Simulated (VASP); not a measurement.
# SbPb (Cmmm) in VASP: single point with PBEsol

Aim: the single point of SbPb with PBEsol.

All numbers are computed with VASP 6.6.1; they aren't measurements. Logs are shortened: lines on timing, memory, paths and dates and some standing lists are left out, and cuts for length are marked.

## 1. The cell of the first run

It takes space group Cmmm (No. 65, orthorhombic). The conventional cell has a = 4.152 Å, b = 5.361 Å, c = 5.453 Å, α = 90.00°, β = 90.00°, γ = 90.00°. Sb (site symmetry mmm) has 6 Sb at 3.39 to 4.15 Å and 8 Pb at 3.43 to 3.82 Å within 4.5 Å. Within 4.5 Å of Pb (site symmetry mmm) lie 6 Pb at 3.39 to 4.15 Å and 8 Sb at 3.43 to 3.82 Å.

## 2. Single point, PBEsol

The input, INCAR:

```
SYSTEM = SbPb
PREC = Accurate
ENCUT = 500
EDIFF = 1E-6
ISMEAR = 1
SIGMA = 0.02
LREAL = .FALSE.
LASPH = .TRUE.
NELM = 120
ALGO = Normal
ISIF = 2
LWAVE = .FALSE.
LCHARG = .FALSE.
GGA = PS
NBANDS = 16
GGA_COMPAT = .FALSE.
```

The input, KPOINTS:

```
Automatic mesh
0
Gamma
  7 7 4
  0 0 0.5
```

The input, POSCAR:

```
SbPb
1.0
    2.0758210000     -2.6803290000      0.0000000000
    2.0758210000      2.6803290000      0.0000000000
    0.0000000000      0.0000000000      5.4534750000
Sb Pb
1 1
Direct
    0.5000000000      0.5000000000      0.5000000000
    0.0000000000      0.0000000000      0.0000000000
```

Potentials or basis: VASP PAW PBE potentials, release 64 (Sb, Pb_d).

Command:

```
$ cat potpaw_PBE.64/Sb/POTCAR potpaw_PBE.64/Pb_d/POTCAR > POTCAR
$ mpirun -np 1 vasp_std > vasp.out
```

OUTCAR:

```text
SYSTEM = SbPb
   PREC = Accurate
   ENCUT = 500
   EDIFF = 1E-6
   ISMEAR = 1
   LREAL = .FALSE.
   LASPH = .TRUE.
   NELM = 120
   ISIF = 2
   GGA = PS

 ion  position               nearest neighbor table
   1  0.500  0.500  0.500-   2 3.43   2 3.43   2 3.43   2 3.43   2 3.82   2 3.82   2 3.82   2 3.82

   2  0.000  0.000  0.000-   1 3.43   1 3.43   1 3.43   1 3.43   1 3.82   1 3.82   1 3.82   1 3.82

  LATTYP: Found a base centered orthorhombic cell.
 ALAT       =     4.1516420000
 B/A-ratio  =     1.2912139341
 C/A-ratio  =     1.3135706306

  Lattice vectors:

 A1 = (   2.0758210000,  -2.6803290000,   0.0000000000)
 A2 = (   2.0758210000,   2.6803290000,   0.0000000000)
 A3 = (   0.0000000000,   0.0000000000,   5.4534750000)

Analysis of symmetry for initial positions (statically):
=====================================================================
 Subroutine PRICEL returns:
 Original cell was already a primitive cell.

 Routine SETGRP: Setting up the symmetry group for a
 base centered orthorhombic supercell.

 Subroutine GETGRP returns: Found  8 space group operations
 (whereof  8 operations were pure point group operations)
 out of a pool of  8 trial point group operations.

The static configuration has the point symmetry D_2h.

Analysis of symmetry for dynamics (positions and initial velocities):
=====================================================================
 Subroutine PRICEL returns:
 Original cell was already a primitive cell.

 Routine SETGRP: Setting up the symmetry group for a
 base centered orthorhombic supercell.

 Subroutine GETGRP returns: Found  8 space group operations
 (whereof  8 operations were pure point group operations)
 out of a pool of  8 trial point group operations.

The dynamic configuration has the point symmetry D_2h.

 Subroutine INISYM returns: Found  8 space group operations
 (whereof  8 operations are pure point group operations),
 and found     1 'primitive' translations

----------------------------------------------------------------------------------------

                                     Primitive cell

  volume of cell :      60.6850

  direct lattice vectors                    reciprocal lattice vectors
     2.075821000 -2.680329000  0.000000000     0.240868553 -0.186544264  0.000000000
     2.075821000  2.680329000  0.000000000     0.240868553  0.186544264  0.000000000
     0.000000000  0.000000000  5.453475000     0.000000000  0.000000000  0.183369320

  length of vectors
     3.390161703  3.390161703  5.453475000     0.304657877  0.304657877  0.183369320

  position of ions in fractional coordinates (direct lattice)
     0.500000000  0.500000000  0.500000000
     0.000000000  0.000000000  0.000000000

  ion indices of the primitive-cell ions
   primitive index   ion index
                 1           1
                 2           2

----------------------------------------------------------------------------------------

 KPOINTS: Automatic mesh

Automatic generation of k-mesh.
 Grid dimensions read from file:
 generate k-points for:    7    7    4

 Generating k-lattice:

  Cartesian coordinates                     Fractional coordinates (reciprocal lattice)
     0.034409793 -0.026649181  0.000000000     0.142857143  0.000000000  0.000000000
     0.034409793  0.026649181  0.000000000     0.000000000  0.142857143  0.000000000
     0.000000000  0.000000000  0.045842330     0.000000000  0.000000000  0.250000000

  Length of vectors
     0.043522554  0.043522554  0.045842330

  Shift w.r.t. Gamma in fractional coordinates (k-lattice)
     0.000000000  0.000000000  0.500000000

 Subroutine IBZKPT returns following result:
 ===========================================

 Found     32 irreducible k-points:

 Following reciprocal coordinates:
            Coordinates               Weight
  0.000000  0.000000  0.125000      2.000000
  0.142857 -0.000000  0.125000      8.000000
  0.285714 -0.000000  0.125000      8.000000
  0.428571  0.000000  0.125000      8.000000
  0.142857  0.142857  0.125000      4.000000
  0.285714  0.142857  0.125000      8.000000
[... 16 lines left out ...]
  0.428571  0.142857  0.375000      8.000000
 -0.428571  0.142857  0.375000      8.000000
 [... further k-points ...]
   k-points           NKPTS =     32   k-points in BZ     NKDIM =     32   number of bands    NBANDS=     16
   number of dos      NEDOS =    301   number of ions     NIONS =      2
   total plane-waves  NPLWV =  31360
   dimension x,y,z NGX =    28 NGY =   28 NGZ =   40
   dimension x,y,z NGXF=    56 NGYF=   56 NGZF=   80
   ions per type =               1   1
   NGX,Y,Z   is equivalent  to a cutoff of  13.73, 13.73, 12.19 a.u.
   NGXF,Y,Z  is equivalent  to a cutoff of  27.46, 27.46, 24.39 a.u.
 SYSTEM =  SbPb
   PREC   = accura    normal or accurate (medium, high low for compatibility)
   ISTART =      0    job   : 0-new  1-cont  2-samecut
   ICHARG =      2    charge: 1-file 2-atom 10-const
   ISPIN  =      1    spin polarized calculation?
   LNONCOLLINEAR =      F non collinear calculations
   LSORBIT =      F    spin-orbit coupling
   LASPH  =      T    aspherical Exc in radial PAW
   ENCUT  =  500.0 eV  36.75 Ry    6.06 a.u.   6.18  6.18  9.94*2*pi/ulx,y,z
   NELM   =    120;   NELMIN=  2; NELMDL= -5     # of ELM steps
   EDIFF  = 0.1E-05   stopping-criterion for ELM
   LREAL  =      F    real-space projection
   EDIFFG = 0.1E-04   stopping-criterion for IOM
   NSW    =      0    number of steps for IOM
   IBRION =     -1    ionic relax: 0-MD 1-quasi-New 2-CG
   NFREE  =      0    steps in history (QN), initial steepest desc. (CG)
   ISIF   =      2    stress and relaxation
   ISYM   =      2    0-nonsym 1-usesym 2-fastsym
   POTIM  = 0.5000    time-step for ionic-motion
   TEBEG  =    0.0;   TEEND  =   0.0 temperature during run
   PSTRESS=    0.0 pullay stress
   NELECT =      19.0000    total number of electrons
   NUPDOWN=      -1.0000    fix difference up-down
   EMIN   =  10.00;   EMAX   =-10.00  energy-range for DOS
   EFERMI =   0.00;   METHOD = LEGACY
   ISMEAR =     1;   SIGMA  =   0.02  broadening in eV -4-tet -1-fermi 0-gaus
   EFERMI_NEDOS =   21; number of points for ismear=-14 and -15
   IALGO  =     38    algorithm
   IMIX   =      4    mixing-type and parameters
     AMIX     =   0.40;   BMIX     =  1.00
     AMIX_MAG =   1.60;   BMIX_MAG =  1.00
  volume/ion in A,a.u.               =      30.34       204.76
  Fermi-wavevector in a.u.,A,eV,Ry     =   1.111644  2.100702 16.813421  1.235752
  Thomas-Fermi vector in A             =   2.248209
   LORBIT       =      0    0 simple, 1 ext, 2 COOP (PROOUT), +10 PAW based schemes
   GGA     = PS    functional components
   LHFCALC =     F    Hartree Fock is set to
   AEXX    =    0.0000 exact exchange contribution
   IVDW    =     0    specifies the selected vdW correction
   LEPSILON=     F    determine dielectric tensor
   LRPA    =     F    only Hartree local field effects (RPA)
 non-spin polarized calculation
 Methfessel and Paxton  Order N= 1 SIGMA  =   0.02
  energy-cutoff  :      500.00
  volume of cell :       60.68
 maximum number of plane-waves:      1557
 NGX is ok and might be reduce to    28
   NGX = 13   NGY = 13   NGZ = 19

 number of electron      18.9999996 magnetization

 Free energy of the ion-electron system (eV)
  ---------------------------------------------------
  ext. energy  EPLUGINS =         0.00000000
  ---------------------------------------------------
  free energy    TOTEN  =        -8.34760210 eV

  energy without entropy =       -8.34750610  energy(sigma->0) =       -8.34757010

 E-fermi :   7.0479     XC(G=0): -10.0730

 val. band max:        7.0424226049   @ k =   0.2857   0.1429   0.3750
 cond. band min:       7.1606147954   @ k =  -0.4286   0.4286   0.3750
 fundamental gap:      0.1181921905
 Fermi energy:         7.0478893771

 k-point     1 :       0.0000    0.0000    0.1250
  band No.  band energies     occupation
      1     -10.2274      2.00000
      2     -10.1161      2.00000
      3      -9.9560      2.00000
      4      -9.9097      2.00000
      5      -9.9071      2.00000
      6      -4.8285      2.00000
[... 8 lines left out ...]
     15      13.8514      0.00000
     16      17.2745      0.00000

 k-point     2 :       0.1429   -0.0000    0.1250
  band No.  band energies     occupation
      1     -10.1979      2.00000
      2     -10.0860      2.00000
      3      -9.9717      2.00000
      4      -9.9195      2.00000
      5      -9.9174      2.00000
      6      -4.5459      2.00000
[... 8 lines left out ...]
     15      15.8045      0.00000
     16      16.4783      0.00000

 k-point     3 :       0.2857   -0.0000    0.1250
  band No.  band energies     occupation
      1     -10.1751      2.00000
      2     -10.0213      2.00000
      3      -9.9903      2.00000
      4      -9.9266      2.00000
      5      -9.9250      2.00000
      6      -3.7126      2.00000
[... 8 lines left out ...]
     15      15.8020      0.00000
     16      16.6810      0.00000

 k-point     4 :       0.4286    0.0000    0.1250
  band No.  band energies     occupation
      1     -10.1748      2.00000
      2     -10.0648      2.00000
      3      -9.9668      2.00000
      4      -9.9264      2.00000
      5      -9.8617      2.00000
      6      -2.4417      2.00000
[... 8 lines left out ...]
     15      16.4070      0.00000
     16      17.4742      0.00000
[... 324 lines left out ...]
 k-point    22 :       0.2857    0.1429    0.3750
  band No.  band energies     occupation
      1     -10.1156      2.00000
      2     -10.0299      2.00000
      3      -9.9775      2.00000
      4      -9.9503      2.00000
      5      -9.9402      2.00000
      6      -2.6279      2.00000
[... 8 lines left out ...]
     15      16.7607      0.00000
     16      17.6952      0.00000

 k-point    23 :       0.4286    0.1429    0.3750
  band No.  band energies     occupation
      1     -10.1138      2.00000
      2     -10.0668      2.00000
      3      -9.9786      2.00000
      4      -9.9510      2.00000
      5      -9.8647      2.00000
      6      -1.5861      2.00000
[... 8 lines left out ...]
     15      15.7128      0.00000
     16      16.2302      0.00000

 k-point    24 :      -0.4286    0.1429    0.3750
  band No.  band energies     occupation
      1     -10.1101      2.00000
      2     -10.0616      2.00000
      3      -9.9974      2.00000
      4      -9.9486      2.00000
      5      -9.8612      2.00000
      6      -2.0549      2.00000
[... 8 lines left out ...]
     15      14.7834      0.00000
     16      15.8795      0.00000

 [... further k-points ...]

------------------------ aborting loop because EDIFF is reached ----------------------------------------

  FORCE on cell =-STRESS in cart. coord.  units (eV):
  Direction    XX          YY          ZZ          XY          YZ          ZX
  --------------------------------------------------------------------------------------
  -------------------------------------------------------------------------------------
  Total       -1.4060639     -1.1139271     -1.2022456     -0.0000000      0.0000000      0.0000000
  in kB      -37.1222511    -29.4093895    -31.7411356     -0.0000000      0.0000000      0.0000000
  external PRESSURE =     -32.7575921 kB  Pullay stress =       0.0000000 kB

 VOLUME and BASIS-vectors are now :
 -----------------------------------------------------------------------------
  energy-cutoff  :      500.00
  volume of cell :       60.68
      direct lattice vectors                 reciprocal lattice vectors
     2.075821000 -2.680329000  0.000000000     0.240868553 -0.186544264  0.000000000
     2.075821000  2.680329000  0.000000000     0.240868553  0.186544264  0.000000000
     0.000000000  0.000000000  5.453475000     0.000000000  0.000000000  0.183369320

 POSITION                                       TOTAL-FORCE (eV/Angst)
 -----------------------------------------------------------------------------------
      2.07582      0.00000      2.72674         0.000000      0.000000      0.000000
      0.00000      0.00000      0.00000        -0.000000     -0.000000      0.000000
 -----------------------------------------------------------------------------------
    total drift:                                0.000000      0.000000     -0.000000

  FREE ENERGIE OF THE ION-ELECTRON SYSTEM (eV)
  ---------------------------------------------------
  free  energy   TOTEN  =        -8.3476021032 eV

  energy  without entropy=       -8.3475060981  energy(sigma->0) =       -8.34757010
```

It took 22 s on 1 thread of AMD EPYC 7R13 (Zen 3), shared host; peak memory 0.16 GiB.

What came out:

| Item | Value |
| --- | --- |
| Free energy | -8.3476 eV |
| Pressure | -3.3 GPa |
| Band gap on the k mesh | zero (an odd number of electrons rules out a gap without spin polarisation) |

Stress tensor (GPa, compression positive):
```
-3.71  0.00  0.00
 0.00 -2.94  0.00
 0.00  0.00 -3.17
```

Caveat: the cell stands under tension; the PAW data sets were made with another functional, which shifts forces and pressure a little; spin-orbit coupling is left out, which moves the levels of the heavy elements.

The gap in the log of VASP goes by the Fermi energy; the results here count the filled bands.